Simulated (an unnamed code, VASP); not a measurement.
# Cross-check of SnO2 (Cassiterite) between VASP and the unnamed code

Wanted: the spread between two codes on one cell, functional and k mesh. The cell is taken from a series of runs on this material, whose earlier steps may have relaxed, scaled, displaced or heated it; both programs get it as it stands.

Main program and level: unnamed code; plane waves, with VASP 6.6.1 beside it; PBE.

## (1) Starting point

Symmetry: P4_2/mnm, No. 136, tetragonal system. Conventional cell: a = 4.738 Å, b = 4.738 Å, c = 3.059 Å, α = 90.00°, β = 90.00°, γ = 90.00°. Nearest to Sn lie 6 O at 2.02 to 2.03 Å. Nearest to O lie 3 Sn at 2.02 to 2.03 Å. Farther neighbours and most contacts between anions are not listed.

## (2) VASP: G0W0 gap, PBE

Quasiparticle shifts depend on high empty states and on the cores, so they are the hardest test of two PAW sets.

Lines of VASP's logs that name or quote its potential files are left out.

The run reads the wave functions of an earlier VASP run, which isn't shown here.

Input file INCAR:

```
SYSTEM = SnO2
PREC = Accurate
ENCUT = 440
ISMEAR = 0
SIGMA = 0.01
LREAL = .FALSE.
GGA = PE
NBANDS = 296
ALGO = EVGW0
NELMGW = 1
ENCUTGW = 140
NOMEGA = 64
PRECFOCK = Fast
NBANDSGW = 40
LWAVE = .FALSE.
LCHARG = .FALSE.
```

Input file POSCAR:

```
SnO2
1.0
    4.7380000000      0.0000000000      0.0000000000
    0.0000000000      4.7380000000      0.0000000000
    0.0000000000      0.0000000000      3.0590400000
Sn O
2 4
Direct
    0.0000000000      0.0000000000      0.0000000000
    0.5000000000      0.5000000000      0.5000000000
    0.3030055605      0.3030055605      0.0000000000
    0.1969944395      0.8030055605      0.5000000000
    0.6969944395      0.6969944395      0.0000000000
    0.8030055605      0.1969944395      0.5000000000
```

Input file KPOINTS:

```
Automatic mesh
0
Gamma
4 4 4
0 0 0
```

The projector-augmented-wave data sets are Sn_d_GW and O_GW (PBE family, release 64).

On the command line:

```bash
$ mpirun -np 8 vasp_std
```

Numbers of over 12 decimals in the logs are rounded to 6 here.

Log:

```text
[banner, memory and clock lines left out]
running    8 mpi-ranks, on    1 nodes
 distrk:  each k-point on    8 cores,    1 groups
 distr:  one band on    1 cores,    8 groups

 POSCAR found type information on POSCAR SnO
 POSCAR found :  2 types and       6 ions
|                                                                             |
|           W    W    AA    RRRRR   N    N  II  N    N   GGGG   !!!           |
|           W    W   A  A   R    R  NN   N  II  NN   N  G    G  !!!           |
|           W    W  A    A  R    R  N N  N  II  N N  N  G       !!!           |
|           W WW W  AAAAAA  RRRRR   N  N N  II  N  N N  G  GGG   !            |
|           WW  WW  A    A  R   R   N   NN  II  N   NN  G    G                |
|           W    W  A    A  R    R  N    N  II  N    N   GGGG   !!!           |
|                                                                             |
|     For optimal performance we recommend to set                             |
|       NCORE = 2 up to number-of-cores-per-socket                            |
|     NCORE specifies how many cores store one orbital (NPAR=cpu/NCORE).      |
|     This setting can greatly improve the performance of VASP for DFT.       |
|     The default, NCORE=1 might be grossly inefficient on modern             |
|     multi-core architectures or massively parallel machines. Do your        |
|     Unfortunately you need to use the default for GW and RPA                |
|     calculations (for HF NCORE is supported but not extensively tested      |
|     yet).                                                                   |
|                                                                             |

|                                                                             |
|           W    W    AA    RRRRR   N    N  II  N    N   GGGG   !!!           |
|           W    W   A  A   R    R  NN   N  II  NN   N  G    G  !!!           |
|           W    W  A    A  R    R  N N  N  II  N N  N  G       !!!           |
|           W WW W  AAAAAA  RRRRR   N  N N  II  N  N N  G  GGG   !            |
|           WW  WW  A    A  R   R   N   NN  II  N   NN  G    G                |
|           W    W  A    A  R    R  N    N  II  N    N   GGGG   !!!           |
|                                                                             |
|     The default for ENCUTGWSOFT is different in this version of VASP.       |
|     please manually set ENCUTGWSOFT =140 in the INCAR file.                 |
|                                                                             |

 LDA part: xc-table for (Slater+PW92), standard interpolation
 found WAVECAR, reading the header
 POSCAR, INCAR and KPOINTS ok, starting setup
 FFT: planning ... GRIDC
 FFT: planning ... GRID_SOFT
 FFT: planning ... GRID
 reading WAVECAR
 the WAVECAR file was read successfully
 initial charge from wavefunction

 The Fermi energy was updated, please check that it is located mid-gap
 values below the HOMO (VB) or above the LUMO (CB) will cause erroneous energies
 E-fermi :   5.6503

 calculate exact exchange contribution
 the WAVEDER file was read successfully
energies w=
    0.000    0.000    0.557    0.000    1.112    0.000    1.665    0.000
    2.214    0.000    2.758    0.000    3.298    0.000    3.830    0.000
    4.357    0.000    4.876    0.000    5.388    0.000    5.893    0.000
    6.390    0.000    6.882    0.000    7.367    0.000    7.846    0.000
    8.321    0.000    8.791    0.000    9.258    0.000    9.722    0.000
   10.184    0.000   10.645    0.000   11.107    0.000   11.570    0.000
   12.035    0.000   12.504    0.000   12.978    0.000   13.458    0.000
   13.946    0.000   14.444    0.000   14.952    0.000   15.473    0.000
   16.009    0.000   16.563    0.000   17.136    0.000   17.731    0.000
   18.353    0.000   19.004    0.000   19.688    0.000   20.410    0.000
   21.176    0.000   21.992    0.000   22.865    0.000   23.805    0.000
   24.821    0.000   25.926    0.000   27.135    0.000   28.467    0.000
   29.944    0.000   31.594    0.000   33.453    0.000   35.568    0.000
   37.997    0.000   40.819    0.000   44.140    0.000   48.110    0.000
   52.937    0.000   58.933    0.000   66.579    0.000   76.653    0.000
   90.514    0.000  110.760    0.000  143.051    0.000  202.537    0.000
 responsefunction array rank=     272
 LDA part: xc-table for (Slater+PW92), standard interpolation

 allocating   8 responsefunctions rank=   272
 shmem allocating  64 responsefunctions rank=   272
 response function shared by NCSHMEM nodes    1
 Doing            8  frequencies on each core in blocks of           64
NQ=   1    0.0000    0.0000    0.0000,
|.........|.........|.........|.........|.........|.........|.........|.........
 performed       1324000 updates of chi_q(r,r)
 total number of BLAS operations        744.27 Gflops
NQ=   2    0.2500    0.0000    0.0000,
|.........|.........|.........|.........|.........|.........|.........|.........
 performed       3453000 updates of chi_q(r,r)
 total number of BLAS operations       1834.95 Gflops
NQ=   3    0.5000    0.0000    0.0000,
|.........|.........|.........|.........|.........|.........|.........|.........
 performed       5061000 updates of chi_q(r,r)
 total number of BLAS operations       2691.74 Gflops
NQ=   4    0.2500    0.2500    0.0000,
|.........|.........|.........|.........|.........|.........|.........|.........
 performed       6812000 updates of chi_q(r,r)
 total number of BLAS operations       3595.50 Gflops
NQ=   5    0.5000    0.2500    0.0000,
|.........|.........|.........|.........|.........|.........|.........|.........
 performed       8941000 updates of chi_q(r,r)
 total number of BLAS operations       4677.56 Gflops
NQ=   6    0.5000    0.5000    0.0000,
|.........|.........|.........|.........|.........|.........|.........|.........
 performed      10265000 updates of chi_q(r,r)
 total number of BLAS operations       5267.85 Gflops
NQ=   7    0.0000    0.0000    0.2500,
|.........|.........|.........|.........|.........|.........|.........|.........
 performed      11921000 updates of chi_q(r,r)
 total number of BLAS operations       6205.41 Gflops
NQ=   8    0.2500    0.0000    0.2500,
|.........|.........|.........|.........|.........|.........|.........|.........
 performed      14335000 updates of chi_q(r,r)
 total number of BLAS operations       7490.94 Gflops
NQ=   9    0.5000    0.0000    0.2500,
|.........|.........|.........|.........|.........|.........|.........|.........
 performed      16464000 updates of chi_q(r,r)
 total number of BLAS operations       8607.63 Gflops
NQ=  10    0.2500    0.2500    0.2500,
|.........|.........|.........|.........|.........|.........|.........|.........
 performed      18688000 updates of chi_q(r,r)
 total number of BLAS operations       9783.11 Gflops
NQ=  11    0.5000    0.2500    0.2500,
|.........|.........|.........|.........|.........|.........|.........|.........
 performed      21102000 updates of chi_q(r,r)
 total number of BLAS operations      11048.78 Gflops
NQ=  12    0.5000    0.5000    0.2500,
|.........|.........|.........|.........|.........|.........|.........|.........
 performed      22758000 updates of chi_q(r,r)
 total number of BLAS operations      12000.49 Gflops
NQ=  13    0.0000    0.0000    0.5000,
|.........|.........|.........|.........|.........|.........|.........|.........
 performed      24082000 updates of chi_q(r,r)
 total number of BLAS operations      12773.11 Gflops
NQ=  14    0.2500    0.0000    0.5000,
|.........|.........|.........|.........|.........|.........|.........|.........
 performed      26211000 updates of chi_q(r,r)
 total number of BLAS operations      13960.69 Gflops
NQ=  15    0.5000    0.0000    0.5000,
|.........|.........|.........|.........|.........|.........|.........|.........
 performed      27819000 updates of chi_q(r,r)
 total number of BLAS operations      14778.09 Gflops
NQ=  16    0.2500    0.2500    0.5000,
|.........|.........|.........|.........|.........|.........|.........|.........
 performed      29570000 updates of chi_q(r,r)
 total number of BLAS operations      15739.68 Gflops
NQ=  17    0.5000    0.2500    0.5000,
|.........|.........|.........|.........|.........|.........|.........|.........
 performed      31699000 updates of chi_q(r,r)
 total number of BLAS operations      16856.37 Gflops
NQ=  18    0.5000    0.5000    0.5000,
|.........|.........|.........|.........|.........|.........|.........|.........
 performed      33023000 updates of chi_q(r,r)
 total number of BLAS operations      17550.95 Gflops
 resolving degeneracies of screened two electron integrals

 calculate QP shifts <psi_nk| G(iteration)W_0 |psi_nk>: iteration 1
 entering main loop
```

Parts of OUTCAR (step 2):

```text
ion  position               nearest neighbor table
   1  0.000  0.000  0.000-   4 2.02   6 2.02   4 2.02   6 2.02   5 2.03   3 2.03
   2  0.500  0.500  0.500-   3 2.02   5 2.02   3 2.02   5 2.02   4 2.03   6 2.03
   3  0.303  0.303  0.000-   2 2.02   2 2.02   1 2.03
   4  0.197  0.803  0.500-   1 2.02   1 2.02   2 2.03
   5  0.697  0.697  0.000-   2 2.02   2 2.02   1 2.03
   6  0.803  0.197  0.500-   1 2.02   1 2.02   2 2.03

  LATTYP: Found a simple tetragonal cell.
 ALAT       =     4.7380000000
 C/A-ratio  =     0.6456395103

 Subroutine GETGRP returns: Found 16 space group operations
 (whereof  8 operations were pure point group operations)

The static configuration has the point symmetry D_2h.
 The point group associated with its full space group is D_4h.

 Found     18 irreducible k-points:

   k-points           NKPTS =     18   k-points in BZ     NKDIM =     64   number of bands    NBANDS=    296

   dimension x,y,z NGX =    32 NGY =   32 NGZ =   24
   dimension x,y,z NGXF=    64 NGYF=   64 NGZF=   48

   ENCUT  =  440.0 eV  32.34 Ry    5.69 a.u.   8.10  8.10  5.23*2*pi/ulx,y,z

   NELECT =      52.0000    total number of electrons

  energy-cutoff  :      440.00
  volume of cell :       68.67
      direct lattice vectors                 reciprocal lattice vectors
     4.738000000  0.000000000  0.000000000     0.211059519  0.000000000  0.000000000
     0.000000000  4.738000000  0.000000000     0.000000000  0.211059519  0.000000000
     0.000000000  0.000000000  3.059040000     0.000000000  0.000000000  0.326899942

 k-points in reciprocal lattice and weights: Automatic mesh
   0.00000000  0.00000000  0.00000000       0.016
   0.25000000  0.00000000  0.00000000       0.062
   0.50000000  0.00000000  0.00000000       0.031
   0.25000000  0.25000000  0.00000000       0.062
   0.50000000  0.25000000  0.00000000       0.062
   0.50000000  0.50000000  0.00000000       0.016
   0.00000000  0.00000000  0.25000000       0.031
   0.25000000  0.00000000  0.25000000       0.125
   0.50000000  0.00000000  0.25000000       0.062
[...]
0.50000000  0.25000000  0.50000000       0.062
   0.50000000  0.50000000  0.50000000       0.016

 E-fermi :   5.6503

 QP shifts <psi_nk| G(iteration)W_0 |psi_nk>: iteration 1
 for sc-GW calculations column KS-energies equals QP-energies in previous step
 and V_xc(KS)=  KS-energies - (<T + V_ion + V_H > + <T+V_H+V_ion>^1  + <V_x>^1)
 k-point   1 :       0.0000    0.0000    0.0000
  band No.  KS-energies  QP-energies   sigma(KS)   V_xc(KS)     V^pw_x(r,r')   Z            occupation Imag(sigma)
    ...
     23       3.6383       2.8340     -20.9530     -19.9073     -25.0674       0.7691       2.0000       0.0737
     24       3.8784       3.0637     -20.7868     -19.7133     -25.4063       0.7589       2.0000       0.0795
     25       3.8784       3.0637     -20.7868     -19.7133     -25.4063       0.7589       2.0000       0.0795
     26       4.7754       3.9276     -21.2666     -20.1511     -26.1570       0.7600       2.0000       0.0790
     27       6.5252       7.3342     -14.3494     -15.3289     -10.9862       0.8260       0.0000      -0.0281
     28      11.5753      12.3176     -10.8451     -11.7385      -6.4895       0.8308       0.0000      -0.0566
     29      11.5753      12.3176     -10.8451     -11.7385      -6.4895       0.8308       0.0000      -0.0566
     30      11.8221      13.0117     -13.3571     -14.8345      -8.8123       0.8052       0.0000      -0.0613
    ...

 k-point   2 :       0.2500    0.0000    0.0000
  band No.  KS-energies  QP-energies   sigma(KS)   V_xc(KS)     V^pw_x(r,r')   Z            occupation Imag(sigma)
    ...
     23       3.6496       2.8518     -20.9613     -19.9246     -25.0739       0.7695       2.0000       0.0735
     24       3.6631       2.8795     -20.9774     -19.9588     -25.0847       0.7693       2.0000       0.0732
     25       3.9347       3.1104     -20.7987     -19.7138     -25.4299       0.7598       2.0000       0.0795
     26       4.4666       3.5766     -20.8492     -19.6798     -25.6679       0.7610       2.0000       0.0796
     27       7.7247       8.6639     -15.2885     -16.4398     -12.1018       0.8157       0.0000      -0.0304
     28      11.0623      12.1886     -13.8166     -15.2119      -9.6047       0.8073       0.0000      -0.0553
     29      11.8703      12.6085     -10.7681     -11.6576      -6.4369       0.8300       0.0000      -0.0573
     30      12.2266      13.1156     -11.2635     -12.3446      -6.7337       0.8224       0.0000      -0.0605
    ...

 k-point   3 :       0.5000    0.0000    0.0000
  band No.  KS-energies  QP-energies   sigma(KS)   V_xc(KS)     V^pw_x(r,r')   Z            occupation Imag(sigma)
    ...
     23       3.6680       2.8843     -20.9771     -19.9596     -25.0849       0.7702       2.0000       0.0732
     24       3.6680       2.8843     -20.9771     -19.9596     -25.0849       0.7702       2.0000       0.0732
     25       4.0824       3.2195     -20.7241     -19.5892     -25.4015       0.7603       2.0000       0.0799
     26       4.0824       3.2195     -20.7241     -19.5892     -25.4015       0.7603       2.0000       0.0799
     27       9.6568      10.8157     -15.2506     -16.6875     -11.5328       0.8065       0.0000      -0.0446
     28       9.6568      10.8157     -15.2506     -16.6875     -11.5328       0.8065       0.0000      -0.0446
     29      12.4665      13.2822     -10.9603     -11.9503      -6.5447       0.8239       0.0000      -0.0599
     30      12.4665      13.2822     -10.9603     -11.9503      -6.5447       0.8239       0.0000      -0.0599
    ...

 k-point   4 :       0.2500    0.2500    0.0000
  band No.  KS-energies  QP-energies   sigma(KS)   V_xc(KS)     V^pw_x(r,r')   Z            occupation Imag(sigma)
    ...
     23       3.6042       2.7918     -20.8987     -19.8411     -25.0133       0.7682       2.0000       0.0739
     24       3.6680       2.8865     -20.9753     -19.9601     -25.0812       0.7697       2.0000       0.0731
     25       3.8159       2.9236     -20.6311     -19.4521     -25.3954       0.7568       2.0000       0.0824
     26       4.2455       3.3195     -20.6607     -19.4399     -25.5104       0.7585       2.0000       0.0813
     27       8.5383       9.5915     -15.5072     -16.8060     -12.1495       0.8109       0.0000      -0.0355
     28      10.8060      11.9600     -14.0351     -15.4645      -9.8297       0.8074       0.0000      -0.0539
     29      12.3420      13.2315     -11.8859     -12.9723      -7.6248       0.8187       0.0000      -0.0604
     30      12.3719      13.2337     -11.0977     -12.1443      -6.6168       0.8235       0.0000      -0.0605
    ...

[... 4 further parts left out ...]
```

[end of part 1 of 2]

[Lines on the potential files, build, host, timing and source positions are cut from VASP's logs without a mark.]

[Logs are printed without paths, hosts, clocks, repeated set-up lines and the standing remarks that a program may print on its own settings, such as how far it seeks lower states.]

[Hosts, paths, dates, database ids (printed as entryN), source tags and the programs' standing remarks are cut or masked in the printed files.]

[VASP runs that did not converge can be left out without a line of their own.]
